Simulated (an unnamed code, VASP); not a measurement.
# ScF3 in two plane-wave programs

One calculation is typed for both programs; each brings its own data sets and cutoff. How far apart do they land?

Calculated with the unnamed code; plane waves, with VASP 6.6.1 beside it; relaxation of cell and atoms at PBEsol.

**1. Set-up**

It takes space group Pm-3m (No. 221, cubic). The conventional cell has a = 4.052 Å, b = 4.052 Å, c = 4.052 Å, α = 90.00°, β = 90.00°, γ = 90.00°. Nearest to Sc lie 6 F at 2.03 Å. F has 2 Sc at 2.03 Å nearest. Farther neighbours and most contacts between anions are not listed.

As a file:

```
Sc F
1.0
     4.05218    0.00000    0.00000
     0.00000    4.05218    0.00000
     0.00000    0.00000    4.05218
Sc F
1 3
Cartesian
  0.0000 0.0000 0.0000
  0.0000 0.0000 2.0261
  0.0000 2.0261 0.0000
  2.0261 0.0000 0.0000
```

**2. VASP: relaxation of cell and atoms, PBEsol**

The relaxed volume is the usual yardstick between codes: its relative difference is about their pressure difference at one cell divided by the bulk modulus.

Lines of VASP's logs that name or quote its potential files are left out.

INCAR

```
SYSTEM = ScF3
PREC = Accurate
ENCUT = 520
EDIFF = 1E-06
NELM = 100
ISMEAR = 0
SIGMA = 0.03
LREAL = .FALSE.
ALGO = Normal
GGA = PS
NBANDS = 22
LORBIT = 11
LWAVE = .FALSE.
LCHARG = .FALSE.
KPAR = 4
IBRION = 2
NSW = 50
ISIF = 3
EDIFFG = -0.004
```

POSCAR

```
ScF3
1.0
    4.0521798115      0.0000000000      0.0000000000
    0.0000000000      4.0521798115      0.0000000000
    0.0000000000      0.0000000000      4.0521798115
Sc F
1 3
Direct
    0.0000000000      0.0000000000      0.0000000000
    0.0000000000      0.0000000000      0.5000000000
    0.0000000000      0.5000000000      0.0000000000
    0.5000000000      0.0000000000      0.0000000000
```

KPOINTS

```
Automatic mesh
0
Gamma
6 6 6
0 0 0
```

Potentials, in the order of the species: Sc_sv and F (PBE family, release 64).

Command:

```console
$ mpirun -np 4 vasp_std
```

Numbers of over 12 decimals in the logs are rounded to 6 here.

The log of the run:

```text
[banner, memory and clock lines left out]
running    4 mpi-ranks, on    1 nodes
 distrk:  each k-point on    1 cores,    4 groups
 distr:  one band on    1 cores,    1 groups

 POSCAR found type information on POSCAR ScF
 POSCAR found :  2 types and       4 ions
|                                                                             |
|               ----> ADVICE to this user running VASP <----                  |
|                                                                             |
|     You enforced a specific xc type in the INCAR file but a different       |
|     [... a line on the potential file left out ...]
|     I HOPE YOU KNOW WHAT YOU ARE DOING!                                     |
|                                                                             |

 LDA part: xc-table for (Slater+PW92), standard interpolation
 POSCAR, INCAR and KPOINTS ok, starting setup
 FFT: planning ... GRIDC
 FFT: planning ... GRID_SOFT
 FFT: planning ... GRID
 WAVECAR not read
 entering main loop
       N       E                     dE             d eps       ncg     rms          rms(c)
DAV:   1     0.421927821598E+03    0.42193E+03   -0.15508E+04   880   0.148E+03
DAV:   2     0.110809620648E+02   -0.41085E+03   -0.39643E+03  1146   0.455E+02
DAV:   3    -0.311938824366E+02   -0.42275E+02   -0.41476E+02  1204   0.164E+02
DAV:   4    -0.326105308138E+02   -0.14166E+01   -0.14146E+01  1158   0.285E+01
DAV:   5    -0.326379059354E+02   -0.27375E-01   -0.27372E-01  1070   0.410E+00    0.155E+01
DAV:   6    -0.283639079493E+02    0.42740E+01   -0.14238E+01  1378   0.499E+01    0.686E+00
DAV:   7    -0.283300634807E+02    0.33844E-01   -0.11619E+00  1210   0.802E+00    0.398E+00
DAV:   8    -0.283128071462E+02    0.17256E-01   -0.40275E-01  1238   0.611E+00    0.100E+00
DAV:   9    -0.282982217862E+02    0.14585E-01   -0.51070E-02  1200   0.177E+00    0.248E-01
DAV:  10    -0.283008119192E+02   -0.25901E-02   -0.53962E-03  1016   0.128E+00    0.226E-01
DAV:  11    -0.283004924443E+02    0.31947E-03   -0.70628E-03  1228   0.111E+00    0.133E-01
DAV:  12    -0.283003202012E+02    0.17224E-03   -0.81694E-04  1176   0.502E-01    0.182E-02
DAV:  13    -0.283003273062E+02   -0.71049E-05   -0.57605E-05  1016   0.645E-02    0.160E-02
DAV:  14    -0.283003239866E+02    0.33196E-05   -0.91844E-06  1168   0.520E-02    0.378E-03
DAV:  15    -0.283003241775E+02   -0.19088E-06   -0.15954E-06   648   0.102E-02
   1 F= -.28300324E+02 E0= -.28300324E+02  d E =-.283003E+02
 curvature:   0.00 expect dE= 0.000E+00 dE for cont linesearch  0.000E+00
 trial: gam= 0.00000 g(F)=  0.000E+00 g(S)=  0.200E-01 ort = 0.000E+00 (trialstep = 0.100E+01)
 search vector abs. value=  0.200E-01
 bond charge predicted
       N       E                     dE             d eps       ncg     rms          rms(c)
DAV:   1    -0.285256068325E+02   -0.22528E+00   -0.52721E+00  1060   0.230E+01    0.408E+00
DAV:   2    -0.283281256109E+02    0.19748E+00   -0.82333E-01   970   0.680E+00    0.122E+00
DAV:   3    -0.283090259359E+02    0.19100E-01   -0.38628E-02  1102   0.383E+00    0.402E-01
DAV:   4    -0.283061510966E+02    0.28748E-02   -0.63438E-03  1204   0.104E+00    0.200E-01
DAV:   5    -0.283059873594E+02    0.16374E-03   -0.96443E-04   912   0.262E-01    0.512E-02
DAV:   6    -0.283059863781E+02    0.98131E-06   -0.67150E-05  1244   0.105E-01    0.173E-02
DAV:   7    -0.283059882091E+02   -0.18311E-05   -0.70661E-06   886   0.221E-02    0.274E-03
DAV:   8    -0.283059886281E+02   -0.41899E-06   -0.42164E-07   584   0.117E-02
   2 F= -.28305989E+02 E0= -.28305989E+02  d E =-.566445E-02
 trial-energy change:   -0.005664  1 .order   -0.005616   -0.020001    0.008769
 step:   0.6973(harm=  0.6952)  dis= 0.00000  next Energy=   -28.307314 (dE=-0.699E-02)
 bond charge predicted
       N       E                     dE             d eps       ncg     rms          rms(c)
DAV:   1    -0.283273808321E+02   -0.21393E-01   -0.48547E-01  1060   0.703E+00    0.122E+00
DAV:   2    -0.283094058839E+02    0.17975E-01   -0.73817E-02   970   0.204E+00    0.355E-01
DAV:   3    -0.283076365541E+02    0.17693E-02   -0.31106E-03  1096   0.107E+00    0.124E-01
DAV:   4    -0.283073590815E+02    0.27747E-03   -0.65941E-04  1218   0.325E-01    0.497E-02
DAV:   5    -0.283073416422E+02    0.17439E-04   -0.79433E-05   996   0.827E-02    0.884E-03
DAV:   6    -0.283073406657E+02    0.97651E-06   -0.67001E-06  1140   0.343E-02
   3 F= -.28307341E+02 E0= -.28307341E+02  d E =-.701649E-02
 curvature:  -0.35 expect dE=-0.932E-07 dE for cont linesearch -0.932E-07
 trial: gam= 0.00000 g(F)=  0.510E-67 g(S)=  0.268E-06 ort =-0.732E-04 (trialstep = 0.939E+00)
 search vector abs. value=  0.268E-06
 reached required accuracy - stopping structural energy minimisation
```

Hardware: 4 MPI ranks of AMD EPYC 7R43 (Zen 3), shared host.

OUTCAR, selected parts (step 2):

```text
ion  position               nearest neighbor table
   1  0.000  0.000  0.000-   2 2.03   3 2.03   4 2.03   2 2.03   3 2.03   4 2.03
   2  0.000  0.000  0.500-   1 2.03   1 2.03
   3  0.000  0.500  0.000-   1 2.03   1 2.03
   4  0.500  0.000  0.000-   1 2.03   1 2.03

  LATTYP: Found a simple cubic cell.
 ALAT       =     4.0521798115

 Subroutine GETGRP returns: Found 48 space group operations
 (whereof 48 operations were pure point group operations)

The static configuration has the point symmetry O_h .

 Found     20 irreducible k-points:

   k-points           NKPTS =     20   k-points in BZ     NKDIM =     20   number of bands    NBANDS=     22

   dimension x,y,z NGX =    30 NGY =   30 NGZ =   30
   dimension x,y,z NGXF=    60 NGYF=   60 NGZF=   60

   ENCUT  =  520.0 eV  38.22 Ry    6.18 a.u.   7.53  7.53  7.53*2*pi/ulx,y,z

   NELECT =      32.0000    total number of electrons

 k-points in reciprocal lattice and weights: Automatic mesh
   0.00000000  0.00000000  0.00000000       0.005
   0.16666667  0.00000000  0.00000000       0.028
   0.33333333  0.00000000  0.00000000       0.028
   0.50000000  0.00000000  0.00000000       0.014
   0.16666667  0.16666667  0.00000000       0.056
   0.33333333  0.16666667  0.00000000       0.111
   0.50000000  0.16666667  0.00000000       0.056
   0.33333333  0.33333333  0.00000000       0.056
   0.50000000  0.33333333  0.00000000       0.056
[...]
0.50000000  0.50000000  0.33333333       0.028
   0.50000000  0.50000000  0.50000000       0.005

 average (electrostatic) potential at core
       1 -50.9715       2 -79.5415       3 -79.5415       4 -79.5415

 E-fermi :  -3.3235

 k-point     1 :       0.0000    0.0000    0.0000
  band No.  band energies     occupation
    ...
     12      -4.1890      2.00000
     13      -4.1890      2.00000
     14      -4.1424      2.00000
     15      -4.1424      2.00000
     16      -4.1424      2.00000
     17       2.5900      0.00000
     18       2.5900      0.00000
     19       2.5900      0.00000
     20       4.2387      0.00000
     21       4.2387      0.00000
    ...

 k-point     2 :       0.1667    0.0000    0.0000
  band No.  band energies     occupation
    ...
     12      -4.3056      2.00000
     13      -4.3056      2.00000
     14      -4.2189      2.00000
     15      -4.1558      2.00000
     16      -4.1558      2.00000
     17       2.5995      0.00000
     18       2.8118      0.00000
     19       2.8118      0.00000
     20       4.2456      0.00000
     21       4.5182      0.00000
    ...

 k-point     3 :       0.3333    0.0000    0.0000
  band No.  band energies     occupation
    ...
     12      -4.5826      2.00000
     13      -4.5826      2.00000
     14      -4.2778      2.00000
     15      -4.1535      2.00000
     16      -4.1535      2.00000
     17       2.6185      0.00000
     18       3.2521      0.00000
     19       3.2521      0.00000
     20       4.2588      0.00000
     21       5.1282      0.00000
    ...

  Total        0.0027217      0.0027217      0.0027217      0.0000000      0.0000000      0.0000000
  in kB        0.0667825      0.0667825      0.0667825      0.0000000      0.0000000      0.0000000
  external PRESSURE =       0.0667825 kB  Pullay stress =       0.0000000 kB

  energy-cutoff  :      520.00
  volume of cell :       65.30
      direct lattice vectors                 reciprocal lattice vectors
     4.026841170 -0.000000000  0.000000000     0.248333609  0.000000000 -0.000000000
     0.000000000  4.026841170  0.000000000     0.000000000  0.248333609  0.000000000
     0.000000000 -0.000000000  4.026841170    -0.000000000 -0.000000000  0.248333609

 POSITION                                       TOTAL-FORCE (eV/Angst)
 -----------------------------------------------------------------------------------
      0.00000      0.00000      0.00000        -0.000000      0.000000      0.000000
      0.00000     -0.00000      2.01342         0.000000     -0.000000      0.000000
      0.00000      2.01342      0.00000        -0.000000      0.000000      0.000000
      2.01342     -0.00000      0.00000        -0.000000      0.000000      0.000000
 -----------------------------------------------------------------------------------
    total drift:                               -0.000000      0.000000      0.000000

  FREE ENERGIE OF THE ION-ELECTRON SYSTEM (eV)
  ---------------------------------------------------
  free  energy   TOTEN  =       -28.3073406657 eV

  energy  without entropy=      -28.3073406657  energy(sigma->0) =      -28.30734067

 reached required accuracy - stopping structural energy minimisation

 total charge
# of ion       s       p       d       tot
------------------------------------------
    1        2.196   6.264   0.963   9.423
    2        1.734   4.380   0.000   6.114
    3        1.734   4.380   0.000   6.114
    4        1.734   4.380   0.000   6.114
--------------------------------------------------
tot          7.398  19.405   0.963  27.765

[... 3 further parts left out ...]
```

CONTCAR:

```
ScF3
   1.00000000000000
     4.0268411697904138   -0.0000000000000000    0.0000000000000000
     0.0000000000000000    4.0268411697904138    0.0000000000000000
     0.0000000000000000   -0.0000000000000000    4.0268411697904138
  Sc              F
     1     3
Direct
     0.0000000000000000    0.0000000000000000    0.0000000000000000
     0.0000000000000000    0.0000000000000000    0.5000000000000000
     0.0000000000000000    0.5000000000000000    0.0000000000000000
     0.5000000000000000    0.0000000000000000    0.0000000000000000
```

(Continued in part 2 of 2.)

[Lines on the potential files, build, host, timing and source positions are cut from VASP's logs without a mark.]

[Logs are printed without paths, hosts, clocks, repeated set-up lines and the standing remarks that a program may print on its own settings, such as how far it seeks lower states.]

[Hosts, paths, dates, database ids (printed as entryN), source tags and the programs' standing remarks are cut or masked in the printed files.]
